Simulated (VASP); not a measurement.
# YS (Fm-3m) in VASP: notebook, part 2 of 2

VASP 6.6.1. Earlier steps stand in the parts before.

## 3. Single point, r2SCAN (20.46 Å³/atom)

This run uses another cell than the first one, of 20.46 Å³/atom.

File POSCAR:

```
YS
1.0
    0.0000000000      2.7351859869      2.7351859869
    2.7351859869      0.0000000000      2.7351859869
    2.7351859869      2.7351859869      0.0000000000
Y S
1 1
Direct
    0.5000000000      0.5000000000      0.5000000000
    0.0000000000      0.0000000000      0.0000000000
```

File INCAR.step1:

```
PREC = Accurate ; ENCUT = 550
ISMEAR = 0 ; SIGMA = 0.1
LREAL = False ; LASPH = True
NELM = 120 ; NBANDS = 16
GGA = PE ; ALGO = Normal
EDIFF = 1E-5 ; LWAVE = True
LCHARG = False ; GGA_COMPAT = False
```

File INCAR.step2:

```
PREC = Accurate ; ENCUT = 550
EDIFF = 1E-6 ; ISMEAR = 0
SIGMA = 0.1 ; LREAL = False
LASPH = True ; NELM = 120
ALGO = Normal ; ISIF = 2
LWAVE = False ; LCHARG = False
METAGGA = R2SCAN ; LMIXTAU = True
NBANDS = 16 ; ISTART = 1
GGA_COMPAT = False
```

File KPOINTS:

```
regular mesh
0
Gamma
  14 14 14
```

Potentials or basis: VASP PAW PBE potentials, release 64 (Y_sv, S).

Run with:

```
$ cat potpaw_PBE.64/Y_sv/POTCAR potpaw_PBE.64/S/POTCAR > POTCAR
$ cp INCAR.step1 INCAR
$ mpirun -np 1 vasp_std > vasp.out
$ cp INCAR.step2 INCAR
$ mpirun -np 1 vasp_std > vasp.out
```

OUTCAR:

```text
PREC = Accurate
   ENCUT = 550
   EDIFF = 1E-6
   ISMEAR = 0
   LREAL = False
   LASPH = True
   NELM = 120
   ISIF = 2
   METAGGA = R2SCAN
   ISTART = 1

 ion  position               nearest neighbor table
   1  0.500  0.500  0.500-   2 2.74   2 2.74   2 2.74   2 2.74   2 2.74   2 2.74
   2  0.000  0.000  0.000-   1 2.74   1 2.74   1 2.74   1 2.74   1 2.74   1 2.74

  LATTYP: Found a face centered cubic cell.
 ALAT       =     5.4703719738

  Lattice vectors:

[... 645 lines left out ...]

  FORCE on cell =-STRESS in cart. coord.  units (eV):
  Direction    XX          YY          ZZ          XY          YZ          ZX
  --------------------------------------------------------------------------------------
  -------------------------------------------------------------------------------------
  Total        0.8059513      0.8059513      0.8059513      0.0000000      0.0000000      0.0000000
  in kB       31.5521390     31.5521390     31.5521390      0.0000000      0.0000000      0.0000000
  external PRESSURE =      31.5521390 kB  Pullay stress =       0.0000000 kB

 VOLUME and BASIS-vectors are now :
 -----------------------------------------------------------------------------
  energy-cutoff  :      550.00
  volume of cell :       40.93
      direct lattice vectors                 reciprocal lattice vectors
     0.000000000  2.735185987  2.735185987    -0.182802925  0.182802925  0.182802925
     2.735185987  0.000000000  2.735185987     0.182802925 -0.182802925  0.182802925
     2.735185987  2.735185987  0.000000000     0.182802925  0.182802925 -0.182802925

 POSITION                                       TOTAL-FORCE (eV/Angst)
 -----------------------------------------------------------------------------------
      2.73519      2.73519      2.73519         0.000000      0.000000      0.000000
      0.00000      0.00000      0.00000         0.000000      0.000000      0.000000
 -----------------------------------------------------------------------------------
    total drift:                                0.000000     -0.000000      0.000000

  FREE ENERGIE OF THE ION-ELECTRON SYSTEM (eV)
  ---------------------------------------------------
  free  energy   TOTEN  =       -32.8241693091 eV

  energy  without entropy=      -32.8186238491  energy(sigma->0) =      -32.82139658
```

OUTCAR.step1:

```text
PREC = Accurate
   ENCUT = 550
   ISMEAR = 0
   LREAL = False
   LASPH = True
[... 678 lines left out ...]
      2.73519      2.73519      2.73519        -0.000000     -0.000000     -0.000000
      0.00000      0.00000      0.00000         0.000000      0.000000      0.000000
 -----------------------------------------------------------------------------------
    total drift:                                0.000000     -0.000000      0.000000

  FREE ENERGIE OF THE ION-ELECTRON SYSTEM (eV)
  ---------------------------------------------------
  free  energy   TOTEN  =       -14.5848376649 eV

  energy  without entropy=      -14.5789987619  energy(sigma->0) =      -14.58191821
```

It took 7.7 min on 1 thread of Intel Xeon Platinum 8488C (Sapphire Rapids), shared host; peak memory 0.24 GiB.

Results:

```yaml
Free_energy: -32.8242 eV
Pressure: 3.2 GPa
Band_gap_on_the_k_mesh: zero (an odd number of electrons rules out a gap without spin polarisation)
```

Caveat: the cell stands under pressure; the PAW data sets were made with another functional, which shifts forces and pressure a little.

## 4. Single point, r2SCAN (21.73 Å³/atom)

This run uses another cell than the first one, of 21.73 Å³/atom.

File POSCAR:

```
YS
1.0
    0.0000000000      2.7904571608      2.7904571608
    2.7904571608      0.0000000000      2.7904571608
    2.7904571608      2.7904571608      0.0000000000
Y S
1 1
Direct
    0.5000000000      0.5000000000      0.5000000000
    0.0000000000      0.0000000000      0.0000000000
```

File INCAR.step1:

```
SYSTEM = YS
PREC = Accurate
ENCUT = 550
ISMEAR = 0
SIGMA = 0.1
LREAL = .FALSE.
LASPH = .TRUE.
NELM = 120
NBANDS = 16
GGA = PE
ALGO = Normal
EDIFF = 1E-5
LWAVE = .TRUE.
LCHARG = .FALSE.
GGA_COMPAT = .FALSE.
```

File INCAR.step2:

```
SYSTEM = YS
PREC = Accurate
ENCUT = 550
EDIFF = 1E-6
ISMEAR = 0
SIGMA = 0.1
LREAL = .FALSE.
LASPH = .TRUE.
NELM = 120
ALGO = Normal
ISIF = 2
LWAVE = .FALSE.
LCHARG = .TRUE.
METAGGA = R2SCAN
LMIXTAU = .TRUE.
LELF = .TRUE.
LVHAR = .TRUE.
NBANDS = 16
ISTART = 1
GGA_COMPAT = .FALSE.
```

File KPOINTS:

```
Automatic mesh
0
G
  14 14 14
  0 0 0
```

Run with:

```
$ cat potpaw_PBE.64/Y_sv/POTCAR potpaw_PBE.64/S/POTCAR > POTCAR
$ cp INCAR.step1 INCAR
$ mpirun -np 1 vasp_std > vasp.out
$ cp INCAR.step2 INCAR
$ mpirun -np 1 vasp_std > vasp.out
```

Wall time 6.9 min (1 thread of Intel Xeon Platinum 8488C (Sapphire Rapids), shared host); peak memory 0.24 GiB.

The run converged. Its results:

```yaml
Free_energy: -32.8247 eV
Pressure: -2.8 GPa
Band_gap_on_the_k_mesh: zero (an odd number of electrons rules out a gap without spin polarisation)
```

Levels at points of the mesh, in eV from the Fermi level:
| k point | band 5 | band 6 | band 7 | band 8 | band 9 | band 10 | band 11 | band 12 | band 13 | band 14 |
| --- | --- | --- | --- | --- | --- | --- | --- | --- | --- | --- |
| (0.00, 0.00, 0.00) | -15.95 | -3.96 | -3.96 | -3.96 | -0.17 | -0.17 | -0.17 | 0.66 | 0.66 | 1.29 |
| (0.50, 0.00, 0.00) | -14.79 | -7.45 | -5.66 | -5.66 | 2.01 | 2.59 | 2.69 | 2.69 | 5.89 | 5.89 |
| (0.50, 0.50, 0.00) | -15.35 | -6.07 | -4.68 | -4.68 | -2.26 | 1.85 | 3.21 | 3.64 | 3.64 | 3.90 |

Caveat: the PAW data sets were made with another functional, which shifts forces and pressure a little.

## 5. Single point, r2SCAN (22.36 Å³/atom)

This run uses another cell than the first one, of 22.36 Å³/atom.

File POSCAR:

```
YS
1.0
    0.0000000000      2.8172901258      2.8172901258
    2.8172901258      0.0000000000      2.8172901258
    2.8172901258      2.8172901258      0.0000000000
Y S
1 1
Direct
    0.5000000000      0.5000000000      0.5000000000
    0.0000000000      0.0000000000      0.0000000000
```

File INCAR.step1:

```
PREC = Accurate ; ENCUT = 550
ISMEAR = 0 ; SIGMA = 0.1
LREAL = F ; LASPH = T
NELM = 120 ; NBANDS = 16
GGA = PE ; ALGO = Normal
EDIFF = 1E-5 ; LWAVE = T
LCHARG = F ; GGA_COMPAT = F
```

File INCAR.step2:

```
PREC = Accurate ; ENCUT = 550
EDIFF = 1E-6 ; ISMEAR = 0
SIGMA = 0.1 ; LREAL = F
LASPH = T ; NELM = 120
ALGO = Normal ; ISIF = 2
LWAVE = F ; LCHARG = T
METAGGA = R2SCAN ; LMIXTAU = T
LELF = T ; LVHAR = T
NBANDS = 16 ; ISTART = 1
GGA_COMPAT = F
```

File KPOINTS:

```
Automatic mesh
0
Gamma
  14 14 14
```

Potentials or basis: VASP PAW PBE potentials, release 64 (Y_sv, S).

Run with:

```
$ cat potpaw_PBE.64/Y_sv/POTCAR potpaw_PBE.64/S/POTCAR > POTCAR
$ cp INCAR.step1 INCAR
$ mpirun -np 1 vasp_std > vasp.out
$ cp INCAR.step2 INCAR
$ mpirun -np 1 vasp_std > vasp.out
```

OUTCAR:

```text
PREC = Accurate
   ENCUT = 550
   EDIFF = 1E-6
   ISMEAR = 0
   LREAL = F
   LASPH = T
   NELM = 120
   ISIF = 2
   METAGGA = R2SCAN
   ISTART = 1

 ion  position               nearest neighbor table
   1  0.500  0.500  0.500-   2 2.82   2 2.82   2 2.82   2 2.82   2 2.82   2 2.82
   2  0.000  0.000  0.000-   1 2.82   1 2.82   1 2.82   1 2.82   1 2.82   1 2.82

  LATTYP: Found a face centered cubic cell.
 ALAT       =     5.6345802516

  Lattice vectors:

 A1 = (   0.0000000000,   2.8172901258,   2.8172901258)
 A2 = (   2.8172901258,   0.0000000000,   2.8172901258)
 A3 = (   2.8172901258,   2.8172901258,   0.0000000000)

Analysis of symmetry for initial positions (statically):
=====================================================================
 Subroutine PRICEL returns:
 Original cell was already a primitive cell.

 Routine SETGRP: Setting up the symmetry group for a
 face centered cubic supercell.

 Subroutine GETGRP returns: Found 48 space group operations
 (whereof 48 operations were pure point group operations)
 out of a pool of 48 trial point group operations.

[... 160 lines left out ...]
  energy without entropy =      -32.78709363  energy(sigma->0) =      -32.79007680

 E-fermi :   6.5638     XC(G=0): -10.6686

 val. band max:        6.5540257426   @ k =  -0.0714   0.0714   0.0000
 cond. band min:       6.5712531910   @ k =   0.1429   0.0000   0.0000
 fundamental gap:      0.0172274484
 Fermi energy:         6.5638384594

 k-point     1 :       0.0000    0.0000    0.0000
  band No.  band energies     occupation
      1     -38.8566      2.00000
      2     -18.1277      2.00000
      3     -18.1277      2.00000
      4     -18.1277      2.00000
      5      -9.2912      2.00000
      6       2.5939      2.00000
[... 433 lines left out ...]
      3     -18.1601      2.00000
      4     -18.1547      2.00000
      5      -8.7725      2.00000
      6       0.4357      2.00000
[... 8 lines left out ...]
     15      14.4834      0.00000
     16      15.3188      0.00000

 [... further k-points ...]

------------------------ aborting loop because EDIFF is reached ----------------------------------------

  FORCE on cell =-STRESS in cart. coord.  units (eV):
  Direction    XX          YY          ZZ          XY          YZ          ZX
  --------------------------------------------------------------------------------------
  -------------------------------------------------------------------------------------
  Total       -1.4467936     -1.4467936     -1.4467936     -0.0000000      0.0000000      0.0000000
  in kB      -51.8313423    -51.8313423    -51.8313423     -0.0000000      0.0000000      0.0000000
  external PRESSURE =     -51.8313423 kB  Pullay stress =       0.0000000 kB

 VOLUME and BASIS-vectors are now :
 -----------------------------------------------------------------------------
  energy-cutoff  :      550.00
  volume of cell :       44.72
      direct lattice vectors                 reciprocal lattice vectors
     0.000000000  2.817290126  2.817290126    -0.177475509  0.177475509  0.177475509
     2.817290126  0.000000000  2.817290126     0.177475509 -0.177475509  0.177475509
     2.817290126  2.817290126  0.000000000     0.177475509  0.177475509 -0.177475509

 POSITION                                       TOTAL-FORCE (eV/Angst)
 -----------------------------------------------------------------------------------
      2.81729      2.81729      2.81729         0.000000      0.000000      0.000000
      0.00000      0.00000      0.00000        -0.000000     -0.000000     -0.000000
 -----------------------------------------------------------------------------------
    total drift:                                0.000000     -0.000000      0.000000

  FREE ENERGIE OF THE ION-ELECTRON SYSTEM (eV)
  ---------------------------------------------------
  free  energy   TOTEN  =       -32.7930599799 eV

  energy  without entropy=      -32.7870936285  energy(sigma->0) =      -32.79007680
```

OUTCAR.step1:

```text
PREC = Accurate
   ENCUT = 550
   ISMEAR = 0
   LREAL = F
   LASPH = T
[... 676 lines left out ...]
 -----------------------------------------------------------------------------------
      2.81729      2.81729      2.81729        -0.000000      0.000000      0.000000
      0.00000      0.00000      0.00000         0.000000     -0.000000     -0.000000
 -----------------------------------------------------------------------------------
    total drift:                                0.000000     -0.000000      0.000000

  FREE ENERGIE OF THE ION-ELECTRON SYSTEM (eV)
  ---------------------------------------------------
  free  energy   TOTEN  =       -14.5591899198 eV

  energy  without entropy=      -14.5529136851  energy(sigma->0) =      -14.55605180
```

OSZICAR.step1:

```text
N       E                     dE             d eps       ncg     rms          rms(c)
DAV:   1     0.601339873518E+02    0.60134E+02   -0.78501E+03  3328   0.982E+02
DAV:   2    -0.112340094885E+02   -0.71368E+02   -0.67365E+02  4520   0.218E+02
DAV:   3    -0.153392259236E+02   -0.41052E+01   -0.40795E+01  5360   0.383E+01
DAV:   4    -0.154241220269E+02   -0.84896E-01   -0.84833E-01  3968   0.521E+00
DAV:   5    -0.154263621772E+02   -0.22402E-02   -0.22401E-02  4800   0.656E-01    0.220E+01
DAV:   6    -0.146246308239E+02    0.80173E+00   -0.11037E+00  3904   0.633E+00    0.169E+01
DAV:   7    -0.145667417008E+02    0.57889E-01   -0.38194E-01  4928   0.372E+00    0.701E+00
DAV:   8    -0.145606810030E+02    0.60607E-02   -0.74201E-02  4048   0.155E+00    0.599E-01
DAV:   9    -0.145595170737E+02    0.11639E-02   -0.82934E-03  3984   0.525E-01    0.217E-01
DAV:  10    -0.145592602677E+02    0.25681E-03   -0.17648E-03  3936   0.312E-01    0.132E-01
DAV:  11    -0.145591907959E+02    0.69472E-04   -0.20980E-04  3912   0.111E-01    0.602E-02
DAV:  12    -0.145591899198E+02    0.87613E-06   -0.15125E-05  3664   0.265E-02
   1 F= -.14559190E+02 E0= -.14556052E+02  d E =-.627623E-02
```

Wall time 7.1 min (1 thread of Intel Xeon Platinum 8488C (Sapphire Rapids), shared host); peak memory 0.24 GiB.

Results:

```
Free energy            : -32.7931 eV
Pressure               : -5.2 GPa
Band gap on the k mesh : zero (an odd number of electrons rules out a gap without spin polarisation)
```

Levels at points of the mesh, in eV from the Fermi level:
```
           k point  band 6  band 7  band 8  band 9  band 10  band 11  band 12  band 13
(0.00, 0.00, 0.00)   -3.97   -3.97   -3.97   -0.16    -0.16    -0.16     0.65     0.65
(0.50, 0.00, 0.00)   -7.35   -5.58   -5.58    1.95     2.46     2.57     2.57     5.79
(0.50, 0.50, 0.00)   -6.04   -4.68   -4.68   -2.18     1.79     3.03     3.48     3.48
```

Caveat: the cell stands under tension; the PAW data sets were made with another functional, which shifts forces and pressure a little.

## 6. Overview

```csv
cell,gap on the mesh (eV),pressure (GPa)
"a = 3.828 Å, angles 60.0°, 2 atoms",none,7.0
"a = 3.868 Å, angles 60.0°, 2 atoms",none,3.2
"a = 3.946 Å, angles 60.0°, 2 atoms",none,-2.8
"a = 3.984 Å, angles 60.0°, 2 atoms",none,-5.2
```

Alike in all rows: task single point; level r2SCAN; potentials or basis VASP PAW PBE potentials, release 64 (Y_sv, S); no spin polarisation; k mesh 14 × 14 × 14; cutoff (eV) 550; smearing gaussian 0.1 eV.

Caveats: the PAW data sets were made with another functional, which shifts forces and pressure a little; the cell stands under pressure (at least some runs); the cell stands under tension (at least some runs).

Total energies depend on the potentials used, so only differences within one code and one set of settings carry meaning.
